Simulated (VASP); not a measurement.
# MnAu (Pm-3m) in VASP: a series of runs, part 2 of 2

VASP 6.6.1. Earlier steps stand in the parts before.

## Step 3: Single point, PBEsol, collinear spin, ferromagnetic start

This run uses another cell than the first one, of 15.60 Å³/atom.

File INCAR:

```
SYSTEM = MnAu
ALGO = Normal ; EDIFF = 1E-7
ENCUT = 520 ; GGA = PS
ISIF = 2 ; ISMEAR = 0
ISPIN = 2 ; LASPH = .True.
LCHARG = .True. ; LELF = .True.
LMAXMIX = 4 ; LORBIT = 11
LREAL = .False. ; LVHAR = .True.
LWAVE = .False. ; MAGMOM = 4.19 0.12
NBANDS = 23 ; NELM = 150
PREC = Accurate ; SIGMA = 0.1
```

File KPOINTS:

```
k-points
0
Gamma
  14 14 14
  0 0 0
```

File POSCAR:

```
MnAu
1.0
    3.1481133257      0.0000000000      0.0000000000
    0.0000000000      3.1481133257      0.0000000000
    0.0000000000      0.0000000000      3.1481133257
Mn Au
1 1
Direct
    0.5000000000      0.5000000000      0.5000000000
    0.0000000000      0.0000000000      0.0000000000
```

Potentials or basis: VASP PAW PBE potentials, release 64 (Mn_pv, Au).

The run is started by

```
> cat potpaw_PBE.64/Mn_pv/POTCAR potpaw_PBE.64/Au/POTCAR > POTCAR
> mpirun -np 1 vasp_std > vasp.out
```

OUTCAR:

```text
SYSTEM = MnAu
   EDIFF = 1E-7
   ENCUT = 520
   GGA = PS
   ISIF = 2
   ISMEAR = 0
   ISPIN = 2
   LASPH = .True.
   LORBIT = 11
   LREAL = .False.
   NELM = 150
   PREC = Accurate

 ion  position               nearest neighbor table
   1  0.500  0.500  0.500-   2 2.73   2 2.73   2 2.73   2 2.73   2 2.73   2 2.73   2 2.73   2 2.73

   2  0.000  0.000  0.000-   1 2.73   1 2.73   1 2.73   1 2.73   1 2.73   1 2.73   1 2.73   1 2.73

  LATTYP: Found a simple cubic cell.
 ALAT       =     3.1481133257

  Lattice vectors:

 A1 = (   3.1481133257,   0.0000000000,   0.0000000000)
 A2 = (   0.0000000000,   3.1481133257,   0.0000000000)
 A3 = (   0.0000000000,   0.0000000000,   3.1481133257)

Analysis of symmetry for initial positions (statically):
=====================================================================
 Subroutine PRICEL returns:
 Original cell was already a primitive cell.

 Routine SETGRP: Setting up the symmetry group for a
 simple cubic supercell.

 Subroutine GETGRP returns: Found 48 space group operations
 (whereof 48 operations were pure point group operations)
 out of a pool of 48 trial point group operations.

The static configuration has the point symmetry O_h .

Analysis of symmetry for dynamics (positions and initial velocities):
=====================================================================
 Subroutine PRICEL returns:
 Original cell was already a primitive cell.

 Routine SETGRP: Setting up the symmetry group for a
 simple cubic supercell.

 Subroutine GETGRP returns: Found 48 space group operations
 (whereof 48 operations were pure point group operations)
 out of a pool of 48 trial point group operations.

The dynamic configuration has the point symmetry O_h .

Analysis of structural, dynamic, and magnetic symmetry:
=====================================================================
 Subroutine PRICEL returns:
 Original cell was already a primitive cell.

[... 150 lines left out ...]
  ext. energy  EPLUGINS =         0.00000000
  ---------------------------------------------------
  free energy    TOTEN  =       -13.45813794 eV

  energy without entropy =      -13.45311398  energy(sigma->0) =      -13.45562596

 E-fermi :   9.0879     XC(G=0): -12.6812

 val. band max:        9.0851992427   @ k =   0.3571   0.0000   0.0000
 cond. band min:       9.1027948990   @ k =   0.4286   0.2857   0.2857
 fundamental gap:      0.0175956563
 Fermi energy:         9.0879101514

 spin component 1

 k-point     1 :       0.0000    0.0000    0.0000
  band No.  band energies     occupation
      1     -40.8735      1.00000
      2     -40.8735      1.00000
      3     -40.8735      1.00000
      4      -0.6552      1.00000
      5       2.4144      1.00000
      6       2.4144      1.00000
[... 613 lines left out ...]
     22      27.1954      0.00000
     23      29.7066      0.00000

 [... further k-points ...]

 spin component 2

 k-point     1 :       0.0000    0.0000    0.0000
  band No.  band energies     occupation
      1     -36.8744      1.00000
      2     -36.8744      1.00000
      3     -36.8744      1.00000
      4      -0.2748      1.00000
      5       2.7649      1.00000
      6       2.7649      1.00000
[... 613 lines left out ...]
     22      27.8701      0.00000
     23      30.2794      0.00000

 [... further k-points ...]

------------------------ aborting loop because EDIFF is reached ----------------------------------------

  FORCE on cell =-STRESS in cart. coord.  units (eV):
  Direction    XX          YY          ZZ          XY          YZ          ZX
  --------------------------------------------------------------------------------------
  -------------------------------------------------------------------------------------
  Total        0.1715601      0.1715601      0.1715601      0.0000000      0.0000000      0.0000000
  in kB        8.8099999      8.8099999      8.8099999      0.0000000      0.0000000      0.0000000
  external PRESSURE =       8.8099999 kB  Pullay stress =       0.0000000 kB

 VOLUME and BASIS-vectors are now :
 -----------------------------------------------------------------------------
  energy-cutoff  :      520.00
  volume of cell :       31.20
      direct lattice vectors                 reciprocal lattice vectors
     3.148113326  0.000000000  0.000000000     0.317650572  0.000000000  0.000000000
     0.000000000  3.148113326  0.000000000     0.000000000  0.317650572  0.000000000
     0.000000000  0.000000000  3.148113326     0.000000000  0.000000000  0.317650572

 POSITION                                       TOTAL-FORCE (eV/Angst)
 -----------------------------------------------------------------------------------
      1.57406      1.57406      1.57406         0.000000      0.000000      0.000000
      0.00000      0.00000      0.00000         0.000000      0.000000      0.000000
 -----------------------------------------------------------------------------------
    total drift:                                0.000000      0.000000     -0.000000

  FREE ENERGIE OF THE ION-ELECTRON SYSTEM (eV)
  ---------------------------------------------------
  free  energy   TOTEN  =       -13.4581379408 eV

  energy  without entropy=      -13.4531139842  energy(sigma->0) =      -13.45562596

 total charge

# of ion       s       p       d       tot
------------------------------------------
    1        0.286   6.231   4.958  11.475
    2        0.675   0.454   8.649   9.778
--------------------------------------------------
tot          0.961   6.685  13.607  21.253

 magnetization (x)

# of ion       s       p       d       tot
------------------------------------------
    1        0.020   0.020   3.751   3.791
    2       -0.051  -0.027   0.153   0.074
--------------------------------------------------
tot         -0.031  -0.007   3.903   3.865
```

OSZICAR:

```text
N       E                     dE             d eps       ncg     rms          rms(c)
DAV:   1     0.203021861310E+03    0.20302E+03   -0.12835E+04 11136   0.118E+03
DAV:   2    -0.753066586329E+01   -0.21055E+03   -0.20005E+03 11516   0.329E+02
DAV:   3    -0.145645988722E+02   -0.70339E+01   -0.69956E+01 13007   0.657E+01
DAV:   4    -0.146282469095E+02   -0.63648E-01   -0.63641E-01 12482   0.603E+00
DAV:   5    -0.146293110266E+02   -0.10641E-02   -0.10641E-02 13196   0.793E-01    0.135E+01
DAV:   6    -0.136515059807E+02    0.97781E+00   -0.79962E+00 12090   0.253E+01    0.894E+00
DAV:   7    -0.135327645287E+02    0.11874E+00   -0.28815E+00 12363   0.191E+01    0.635E+00
DAV:   8    -0.134645310909E+02    0.68233E-01   -0.28310E-01 12713   0.472E+00    0.304E+00
DAV:   9    -0.134588937499E+02    0.56373E-02   -0.25549E-02 12593   0.135E+00    0.149E+00
DAV:  10    -0.134581756212E+02    0.71813E-03   -0.54269E-03 12412   0.713E-01    0.121E-01
DAV:  11    -0.134581359892E+02    0.39632E-04   -0.61678E-04 11971   0.229E-01    0.566E-02
DAV:  12    -0.134581370921E+02   -0.11028E-05   -0.31153E-05 12747   0.421E-02    0.298E-02
DAV:  13    -0.134581379440E+02   -0.85195E-06   -0.56224E-06 12496   0.169E-02    0.133E-02
DAV:  14    -0.134581379408E+02    0.32210E-08   -0.83332E-07 12622   0.849E-03
   1 F= -.13458138E+02 E0= -.13455626E+02  d E =-.502396E-02  mag=     4.0196
```

stdout:

```text
POSCAR found type information on POSCAR MnAu
 POSCAR found :  2 types and       2 ions
 scaLAPACK will be used
 -----------------------------------------------------------------------------
|                                                                             |
|                                                                             |
|     You enforced a specific xc type in the INCAR file but a different       |
|     I HOPE YOU KNOW WHAT YOU ARE DOING!                                     |
|                                                                             |
 -----------------------------------------------------------------------------

 LDA part: xc-table for (Slater+PW92), standard interpolation
 POSCAR, INCAR and KPOINTS ok, starting setup
 FFT: planning ... GRIDC
 FFT: planning ... GRID_SOFT
 FFT: planning ... GRID
 WAVECAR not read
 entering main loop
```

It took 41 s on 1 thread of Intel Xeon 6975P-C (Granite Rapids), shared host; peak memory 0.25 GiB.

Results:

| Quantity | Value |
| --- | --- |
| Free energy | -13.4581 eV |
| Pressure | 0.9 GPa |
| Band gap on the k mesh | zero (filled and empty bands overlap) |
| Net moment | 4.02 μB per cell |
| Site moments | Mn +3.79; Au +0.07 μB |
| Valence electrons inside the program's atomic spheres | Mn 11.47; Au 9.78 |

Levels at points of the mesh, in eV from the Fermi level:
Spin up:
```tsv
k point	band 11	band 12	band 13	band 14	band 15	band 16	band 17	band 18
(0.00, 0.00, 0.00)	-2.35	-1.38	-1.38	-1.38	6.33	6.33	6.33	12.32
(0.50, 0.00, 0.00)	-2.70	-2.70	-2.21	-2.13	-1.17	12.49	12.53	12.53
(0.50, 0.50, 0.00)	-1.82	-1.13	-1.13	-1.08	-1.08	2.77	5.52	12.98
(0.50, 0.50, 0.50)	-3.06	-1.80	-1.80	3.45	5.70	5.70	5.70	5.84
```
Spin down:
```tsv
k point	band 8	band 9	band 10	band 11	band 12	band 13
(0.00, 0.00, 0.00)	-4.13	-4.13	0.77	0.77	1.86	1.86
(0.50, 0.00, 0.00)	-4.22	-3.82	-2.09	-0.20	0.47	0.47
(0.50, 0.50, 0.00)	-3.04	-1.52	-0.67	-0.67	1.12	1.93
(0.50, 0.50, 0.50)	-2.99	-1.45	-1.45	-1.45	2.19	2.19
```

Caveat: the PAW data sets were made with another functional, which shifts forces and pressure a little; spin-orbit coupling is left out, which moves the levels of the heavy elements.

## Step 4: Single point, PBEsol, collinear spin, ferromagnetic start

This run uses another cell than the first one, of 15.83 Å³/atom.

File INCAR:

```
  PREC = Accurate
  ENCUT = 520
  EDIFF = 1E-6
  ISMEAR = 0
  SIGMA = 0.1
  LREAL = F
  LASPH = T
  NELM = 150
  ALGO = Normal
  ISIF = 2
  LWAVE = F
  LCHARG = T
  ISPIN = 2
  MAGMOM = 4.19 0.12
  LORBIT = 11
  LMAXMIX = 4
  GGA = PS
  LELF = T
  LVHAR = T
  NBANDS = 23
```

File KPOINTS:

```
regular mesh
0
Gamma
  14 14 14
```

File POSCAR:

```
MnAu
1.0
    3.1634019797      0.0000000000      0.0000000000
    0.0000000000      3.1634019797      0.0000000000
    0.0000000000      0.0000000000      3.1634019797
Mn Au
1 1
Direct
    0.5000000000      0.5000000000      0.5000000000
    0.0000000000      0.0000000000      0.0000000000
```

Potentials or basis: VASP PAW PBE potentials, release 64 (Mn_pv, Au).

The run is started by

```
> cat potpaw_PBE.64/Mn_pv/POTCAR potpaw_PBE.64/Au/POTCAR > POTCAR
> mpirun -np 1 vasp_std > vasp.out
```

OUTCAR:

```text
PREC = Accurate
   ENCUT = 520
   EDIFF = 1E-6
   ISMEAR = 0
   LREAL = F
   LASPH = T
   NELM = 150
   ISIF = 2
   ISPIN = 2
   LORBIT = 11
   GGA = PS

 ion  position               nearest neighbor table
   1  0.500  0.500  0.500-   2 2.74   2 2.74   2 2.74   2 2.74   2 2.74   2 2.74   2 2.74   2 2.74

   2  0.000  0.000  0.000-   1 2.74   1 2.74   1 2.74   1 2.74   1 2.74   1 2.74   1 2.74   1 2.74

  LATTYP: Found a simple cubic cell.
 ALAT       =     3.1634019797

  Lattice vectors:

[... 1464 lines left out ...]
  external PRESSURE =     -11.0009020 kB  Pullay stress =       0.0000000 kB

 VOLUME and BASIS-vectors are now :
 -----------------------------------------------------------------------------
  energy-cutoff  :      520.00
  volume of cell :       31.66
      direct lattice vectors                 reciprocal lattice vectors
     3.163401980  0.000000000  0.000000000     0.316115374  0.000000000  0.000000000
     0.000000000  3.163401980  0.000000000     0.000000000  0.316115374  0.000000000
     0.000000000  0.000000000  3.163401980     0.000000000  0.000000000  0.316115374

 POSITION                                       TOTAL-FORCE (eV/Angst)
 -----------------------------------------------------------------------------------
      1.58170      1.58170      1.58170         0.000000      0.000000      0.000000
      0.00000      0.00000      0.00000         0.000000      0.000000      0.000000
 -----------------------------------------------------------------------------------
    total drift:                                0.000000      0.000000     -0.000000

  FREE ENERGIE OF THE ION-ELECTRON SYSTEM (eV)
  ---------------------------------------------------
  free  energy   TOTEN  =       -13.4581049845 eV

  energy  without entropy=      -13.4530318380  energy(sigma->0) =      -13.45556841

 total charge

# of ion       s       p       d       tot
------------------------------------------
    1        0.283   6.225   4.949  11.457
    2        0.671   0.442   8.648   9.761
--------------------------------------------------
tot          0.953   6.667  13.597  21.218

 magnetization (x)

# of ion       s       p       d       tot
------------------------------------------
    1        0.021   0.020   3.775   3.815
    2       -0.052  -0.027   0.150   0.071
--------------------------------------------------
tot         -0.031  -0.008   3.925   3.886
```

stdout:

```text
POSCAR found type information on POSCAR MnAu
 POSCAR found :  2 types and       2 ions
 scaLAPACK will be used
 -----------------------------------------------------------------------------
|                                                                             |
|                                                                             |
|     You enforced a specific xc type in the INCAR file but a different       |
|     I HOPE YOU KNOW WHAT YOU ARE DOING!                                     |
|                                                                             |
 -----------------------------------------------------------------------------

 LDA part: xc-table for (Slater+PW92), standard interpolation
 POSCAR, INCAR and KPOINTS ok, starting setup
 FFT: planning ... GRIDC
 FFT: planning ... GRID_SOFT
 FFT: planning ... GRID
 WAVECAR not read
 entering main loop
```

Wall time 39 s (1 thread of Intel Xeon 6975P-C (Granite Rapids), shared host); peak memory 0.25 GiB.

What came out:

```yaml
Free_energy: -13.4581 eV
Pressure: -1.1 GPa
Net_moment: 4.04 μB per cell
Site_moments: Mn +3.81; Au +0.07 μB
Valence_electrons_inside_the_program's_atomic_spheres: Mn 11.46; Au 9.76
```

Levels at points of the mesh, in eV from the Fermi level:
Spin up:
| k point | band 10 | band 11 | band 12 | band 13 | band 14 | band 15 | band 16 | band 17 | band 18 | band 19 |
| --- | --- | --- | --- | --- | --- | --- | --- | --- | --- | --- |
| (0.00, 0.00, 0.00) | -2.37 | -2.37 | -1.43 | -1.43 | -1.43 | 6.27 | 6.27 | 6.27 | 12.08 | 13.70 |
| (0.50, 0.00, 0.00) | -3.45 | -2.71 | -2.71 | -2.22 | -2.16 | -1.21 | 12.39 | 12.39 | 12.40 | 13.29 |
| (0.50, 0.50, 0.00) | -2.26 | -1.86 | -1.18 | -1.18 | -1.06 | -1.06 | 2.66 | 5.38 | 12.92 | 12.92 |
| (0.50, 0.50, 0.50) | -3.05 | -3.05 | -1.84 | -1.84 | 3.35 | 5.62 | 5.62 | 5.62 | 5.73 | 7.17 |
Spin down:
```
           k point  band 8  band 9  band 10  band 11  band 12  band 13
(0.00, 0.00, 0.00)   -4.09   -4.09     0.78     0.78     1.84     1.84
(0.50, 0.00, 0.00)   -4.17   -3.80    -2.10    -0.16     0.49     0.49
(0.50, 0.50, 0.00)   -3.03   -1.52    -0.65    -0.65     1.12     1.90
(0.50, 0.50, 0.50)   -2.98   -1.40    -1.40    -1.40     2.17     2.17
```

Caveat: the PAW data sets were made with another functional, which shifts forces and pressure a little; spin-orbit coupling is left out, which moves the levels of the heavy elements.

## Step 5: The runs side by side

| task | cell | cutoff (eV) | gap on the mesh (eV) | pressure (GPa) | moment (μB) |
| --- | --- | --- | --- | --- | --- |
| relaxation of cell and atoms | relaxed from a = 3.208 Å, 2 atoms | 600 | none | 0.0 | 4.03 |
| single point | a = 3.148 Å, 2 atoms | 520 | none | 0.9 | 4.02 |
| single point | a = 3.163 Å, 2 atoms | 520 | none | -1.1 | 4.04 |

Alike in all rows: level PBEsol; potentials or basis VASP PAW PBE potentials, release 64 (Mn_pv, Au); spin collinear, ferromagnetic start; k mesh 14 × 14 × 14; smearing gaussian 0.1 eV.

Caveats: the PAW data sets were made with another functional, which shifts forces and pressure a little; spin-orbit coupling is left out, which moves the levels of the heavy elements.

Total energies depend on the potentials used, so only differences within one code and one set of settings carry meaning.
